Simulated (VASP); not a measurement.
# AgPdO2 (Pmmm) in VASP: notebook, part 2 of 2

VASP 6.6.1. Earlier steps stand in the parts before.

### 3 Single point, PBEsol

File INCAR:

```
PREC     = Accurate       # precision mode
ENCUT    = 600            # plane-wave cutoff, eV
EDIFF    = 1E-6           # SCF threshold, eV
ISMEAR   = 0              # smearing method
SIGMA    = 0.3            # smearing width, eV
LREAL    = F              # projectors in reciprocal space
LASPH    = T              # aspherical terms in the spheres
NELM     = 120            # most SCF steps
ALGO     = Normal         # electronic algorithm
ISIF     = 2              # what is computed and relaxed
LWAVE    = F              # write WAVECAR
LCHARG   = F              # write CHGCAR
GGA      = PS             # functional
NBANDS   = 24             # bands
GGA_COMPAT= F
```

File KPOINTS:

```
Automatic mesh
0
Gamma
  7 6 4
```

File POSCAR:

```
AgPdO2
1.0
    3.0045097400      0.0000000000      0.0000000000
    0.0000000000      3.3471709200      0.0000000000
    0.0000000000      0.0000000000      5.4231404900
Ag Pd O
1 1 2
Direct
    0.5000000000      0.5000000000      0.5000000000
    0.0000000000      0.0000000000      0.0000000000
    0.5000000000      0.0000000000      0.2460425300
    0.5000000000      0.0000000000      0.7539574700
```

Potentials or basis: VASP PAW PBE potentials, release 64 (Ag, Pd, O).

Command:

```bash
> cat potpaw_PBE.64/Ag/POTCAR potpaw_PBE.64/Pd/POTCAR potpaw_PBE.64/O/POTCAR > POTCAR
> mpirun -np 1 vasp_std > vasp.out
```

OUTCAR:

```text
PREC = Accurate
   ENCUT = 600
   EDIFF = 1E-6
   ISMEAR = 0
   LREAL = F
   LASPH = T
   NELM = 120
   ISIF = 2
   GGA = PS

 ion  position               nearest neighbor table
   1  0.500  0.500  0.500-   3 2.17   4 2.17   3 2.17   4 2.17   2 3.52   2 3.52   2 3.52   2 3.52
                             2 3.52   2 3.52   2 3.52   2 3.52
   2  0.000  0.000  0.000-   3 2.01   4 2.01   3 2.01   4 2.01   1 3.52   1 3.52   1 3.52   1 3.52
                             1 3.52   1 3.52   1 3.52   1 3.52
   3  0.500  0.000  0.246-   2 2.01   2 2.01   1 2.17   1 2.17
   4  0.500  0.000  0.754-   2 2.01   2 2.01   1 2.17   1 2.17

  LATTYP: Found a simple orthorhombic cell.
 ALAT       =     3.0045097400
 B/A-ratio  =     1.1140489496
 C/A-ratio  =     1.8050001362

  Lattice vectors:

 A1 = (   3.0045097400,   0.0000000000,   0.0000000000)
 A2 = (   0.0000000000,   3.3471709200,   0.0000000000)
 A3 = (   0.0000000000,   0.0000000000,   5.4231404900)

Analysis of symmetry for initial positions (statically):
=====================================================================
 Subroutine PRICEL returns:
 Original cell was already a primitive cell.

 Routine SETGRP: Setting up the symmetry group for a
 simple orthorhombic supercell.

 Subroutine GETGRP returns: Found  8 space group operations
 (whereof  8 operations were pure point group operations)
 out of a pool of  8 trial point group operations.

The static configuration has the point symmetry D_2h.

Analysis of symmetry for dynamics (positions and initial velocities):
=====================================================================
 Subroutine PRICEL returns:
 Original cell was already a primitive cell.

 Routine SETGRP: Setting up the symmetry group for a
 simple orthorhombic supercell.

 Subroutine GETGRP returns: Found  8 space group operations
 (whereof  8 operations were pure point group operations)
 out of a pool of  8 trial point group operations.

The dynamic configuration has the point symmetry D_2h.

[... 120 lines left out ...]
   IMIX   =      4    mixing-type and parameters
     AMIX     =   0.40;   BMIX     =  1.00
     AMIX_MAG =   1.60;   BMIX_MAG =  1.00
  volume/ion in A,a.u.               =      13.63        92.01
  Fermi-wavevector in a.u.,A,eV,Ry     =   1.384667  2.616641 26.086489  1.917303
  Thomas-Fermi vector in A             =   2.509150
   LORBIT       =      0    0 simple, 1 ext, 2 COOP (PROOUT), +10 PAW based schemes
   GGA     = PS    functional components
   LHFCALC =     F    Hartree Fock is set to
   AEXX    =    0.0000 exact exchange contribution
   IVDW    =     0    specifies the selected vdW correction
   LEPSILON=     F    determine dielectric tensor
   LRPA    =     F    only Hartree local field effects (RPA)
 non-spin polarized calculation
 Gauss-broadening in eV      SIGMA  =   0.30
  energy-cutoff  :      600.00
  volume of cell :       54.54
 maximum number of plane-waves:      1844
   NGX = 13   NGY = 13   NGZ = 21

 number of electron      32.9999993 magnetization

 Free energy of the ion-electron system (eV)
  ---------------------------------------------------
  ext. energy  EPLUGINS =         0.00000000
  ---------------------------------------------------
  free energy    TOTEN  =       -21.07706774 eV

  energy without entropy =      -21.00633197  energy(sigma->0) =      -21.04169986

 E-fermi :   5.4923     XC(G=0): -11.4752

 val. band max:        5.4259933250   @ k =   0.4286   0.3333   0.5000
 cond. band min:       5.5343480995   @ k =   0.1429   0.5000   0.2500
 fundamental gap:      0.1083547745
 Fermi energy:         5.4922665302

 k-point     1 :       0.0000    0.0000    0.0000
  band No.  band energies     occupation
      1     -13.8258      2.00000
      2     -12.6888      2.00000
      3      -2.5503      2.00000
      4      -0.9759      2.00000
      5      -0.8301      2.00000
      6       0.6738      2.00000
[... 637 lines left out ...]
     23      16.7537      0.00000
     24      17.9961      0.00000

 [... further k-points ...]

------------------------ aborting loop because EDIFF is reached ----------------------------------------

  FORCE on cell =-STRESS in cart. coord.  units (eV):
  Direction    XX          YY          ZZ          XY          YZ          ZX
  --------------------------------------------------------------------------------------
  -------------------------------------------------------------------------------------
  Total       -1.0920290     -0.8332132     -1.1693010      0.0000000      0.0000000      0.0000000
  in kB      -32.0805928    -24.4773472    -34.3506161      0.0000000      0.0000000      0.0000000
  external PRESSURE =     -30.3028520 kB  Pullay stress =       0.0000000 kB

 VOLUME and BASIS-vectors are now :
 -----------------------------------------------------------------------------
  energy-cutoff  :      600.00
  volume of cell :       54.54
      direct lattice vectors                 reciprocal lattice vectors
     3.004509740  0.000000000  0.000000000     0.332833003  0.000000000  0.000000000
     0.000000000  3.347170920  0.000000000     0.000000000  0.298759766  0.000000000
     0.000000000  0.000000000  5.423140490     0.000000000  0.000000000  0.184395002

 POSITION                                       TOTAL-FORCE (eV/Angst)
 -----------------------------------------------------------------------------------
      1.50225      1.67359      2.71157         0.000000     -0.000000      0.000000
      0.00000      0.00000      0.00000         0.000000     -0.000000      0.000000
      1.50225      0.00000      1.33432         0.000000      0.000000     -0.122896
      1.50225      0.00000      4.08882         0.000000     -0.000000      0.122896
 -----------------------------------------------------------------------------------
    total drift:                                0.000000      0.000000     -0.000000

  FREE ENERGIE OF THE ION-ELECTRON SYSTEM (eV)
  ---------------------------------------------------
  free  energy   TOTEN  =       -21.0770677443 eV

  energy  without entropy=      -21.0063319730  energy(sigma->0) =      -21.04169986
```

stdout:

```text
POSCAR found type information on POSCAR AgPdO
 POSCAR found :  3 types and       4 ions
 scaLAPACK will be used
 -----------------------------------------------------------------------------
|                                                                             |
|                                                                             |
|     You enforced a specific xc type in the INCAR file but a different       |
|     I HOPE YOU KNOW WHAT YOU ARE DOING!                                     |
|                                                                             |
 -----------------------------------------------------------------------------

 LDA part: xc-table for (Slater+PW92), standard interpolation
 POSCAR, INCAR and KPOINTS ok, starting setup
 FFT: planning ... GRIDC
 FFT: planning ... GRID_SOFT
 FFT: planning ... GRID
 WAVECAR not read
 entering main loop
```

Run time: 51 s. Hardware: 1 thread of AMD EPYC 7R13 (Zen 3), shared host; peak memory 0.2 GiB.

What came out:

| Property | Result |
| --- | --- |
| Free energy | -21.0771 eV |
| Pressure | -3.0 GPa |
| Largest force | 0.123 eV/Å |
| Band gap on the k mesh | zero (an odd number of electrons rules out a gap without spin polarisation) |

Forces on the atoms (eV/Å):
```
Ag   0.000  0.000  0.000
Pd   0.000  0.000  0.000
O    0.000  0.000 -0.123
O    0.000  0.000  0.123
```

Stress tensor (GPa, compression positive):
```
-3.21  0.00  0.00
 0.00 -2.45  0.00
 0.00  0.00 -3.44
```

Caveat: the cell stands under tension; so wide a smearing shifts energies and pressures; the PAW data sets were made with another functional, which shifts forces and pressure a little; an odd number of electrons without spin polarisation forces a metal; a magnetic or distorted state may lie lower.

### 4 Single point, PBEsol

File INCAR:

```
SYSTEM = AgPdO2
PREC     = Accurate       ! precision mode
ENCUT    = 600            ! plane-wave cutoff, eV
EDIFF    = 1E-6           ! SCF threshold, eV
ISMEAR   = 0              ! smearing method
SIGMA    = 0.2            ! smearing width, eV
LREAL    = .False.        ! projectors in reciprocal space
LASPH    = .True.         ! aspherical terms in the spheres
NELM     = 120            ! most SCF steps
ALGO     = Normal         ! electronic algorithm
ISIF     = 2              ! what is computed and relaxed
LWAVE    = .False.        ! write WAVECAR
LCHARG   = .True.         ! write CHGCAR
GGA      = PS             ! functional
LELF     = .True.         ! ELF
LVHAR    = .True.       
NBANDS   = 24             ! bands
GGA_COMPAT= .False.
```

File KPOINTS:

```
Automatic mesh
0
Gamma
  7 6 4
  0 0 0
```

POSCAR is that of step 3.

Command:

```bash
> cat potpaw_PBE.64/Ag/POTCAR potpaw_PBE.64/Pd/POTCAR potpaw_PBE.64/O/POTCAR > POTCAR
> mpirun -np 1 vasp_std > vasp.out
```

It took 59 s on 1 thread of AMD EPYC 7R13 (Zen 3), shared host; peak memory 0.19 GiB.

Results (log left out):

```yaml
Free_energy: -21.0581 eV
Pressure: -3.1 GPa
Largest_force: 0.107 eV/Å
Band_gap_on_the_k_mesh: zero (an odd number of electrons rules out a gap without spin polarisation)
```

Forces on the atoms (eV/Å):
```
Ag   0.000  0.000  0.000
Pd   0.000  0.000  0.000
O    0.000  0.000 -0.107
O    0.000  0.000  0.107
```

Stress tensor (GPa, compression positive):
```
-3.23  0.00  0.00
 0.00 -2.44  0.00
 0.00  0.00 -3.65
```

Levels at points of the mesh, in eV from the Fermi level:
```tsv
k point	band 12	band 13	band 14	band 15	band 16	band 17	band 18	band 19	band 20	band 21
(0.00, 0.00, 0.00)	-3.03	-2.69	-2.24	-1.73	-1.24	0.96	1.37	2.30	5.19	7.71
(0.00, 0.50, 0.00)	-2.22	-2.05	-1.98	-0.80	-0.43	-0.32	2.17	4.45	4.80	5.75
(0.00, 0.00, 0.50)	-2.86	-2.08	-1.74	-1.58	-0.63	-0.19	1.93	2.90	4.06	11.31
(0.00, 0.50, 0.50)	-2.96	-2.95	-2.00	-1.35	-1.18	0.35	2.29	4.34	4.92	7.09
```

Caveat: the cell stands under tension; the PAW data sets were made with another functional, which shifts forces and pressure a little; an odd number of electrons without spin polarisation forces a metal; a magnetic or distorted state may lie lower.

### 5 Single point, PBEsol

File INCAR:

```
SYSTEM = AgPdO2
PREC = Accurate
ENCUT = 600
EDIFF = 1E-6
ISMEAR = 0
SIGMA = 0.1
LREAL = .False.
LASPH = .True.
NELM = 120
ALGO = Normal
ISIF = 2
LWAVE = .False.
LCHARG = .False.
GGA = PS
NBANDS = 24
GGA_COMPAT = .False.
```

KPOINTS is that of step 4.

POSCAR is that of step 4.

Command:

```bash
> cat potpaw_PBE.64/Ag/POTCAR potpaw_PBE.64/Pd/POTCAR potpaw_PBE.64/O/POTCAR > POTCAR
> mpirun -np 1 vasp_std > vasp.out
```

It took 56 s on 1 thread of AMD EPYC 7R13 (Zen 3), shared host; peak memory 0.19 GiB.

Results (log left out):

- Free energy: -21.0489 eV
- Pressure: -3.1 GPa
- Largest force: 0.093 eV/Å
- Band gap on the k mesh: zero (an odd number of electrons rules out a gap without spin polarisation)

Forces on the atoms (eV/Å):
```
Ag   0.000  0.000  0.000
Pd   0.000  0.000  0.000
O    0.000  0.000 -0.093
O    0.000  0.000  0.093
```

Stress tensor (GPa, compression positive):
```
-3.16  0.00  0.00
 0.00 -2.43  0.00
 0.00  0.00 -3.83
```

Levels at points of the mesh, in eV from the Fermi level:
```tsv
k point	band 13	band 14	band 15	band 16	band 17	band 18	band 19	band 20
(0.00, 0.00, 0.00)	-2.69	-2.23	-1.72	-1.23	0.96	1.37	2.31	5.19
(0.00, 0.50, 0.00)	-2.03	-1.98	-0.79	-0.42	-0.32	2.17	4.45	4.80
(0.00, 0.00, 0.50)	-2.09	-1.72	-1.58	-0.62	-0.20	1.93	2.90	4.07
(0.00, 0.50, 0.50)	-2.95	-1.99	-1.34	-1.17	0.36	2.29	4.34	4.92
```

Caveat: the cell stands under tension; the PAW data sets were made with another functional, which shifts forces and pressure a little; an odd number of electrons without spin polarisation forces a metal; a magnetic or distorted state may lie lower.

### 6 Overview

| smearing | gap on the mesh (eV) | pressure (GPa) | largest force (eV/Å) |
| --- | --- | --- | --- |
| gaussian 0.5 eV | none | -2.8 | 0.16 |
| gaussian 0.3 eV | none | -3.0 | 0.12 |
| gaussian 0.2 eV | none | -3.1 | 0.11 |
| gaussian 0.1 eV | none | -3.1 | 0.09 |

Alike in all rows: task single point; level PBEsol; potentials or basis VASP PAW PBE potentials, release 64 (Ag, Pd, O); no spin polarisation; cell as given; k mesh 7 × 6 × 4; cutoff (eV) 600.

Caveats: the PAW data sets were made with another functional, which shifts forces and pressure a little; an odd number of electrons without spin polarisation forces a metal; a magnetic or distorted state may lie lower; the cell stands under tension (at least some runs); so wide a smearing shifts energies and pressures (at least some runs).

Total energies depend on the potentials used, so only differences within one code and one set of settings carry meaning.

The gap in the log of VASP goes by the Fermi energy; the results here count the filled bands.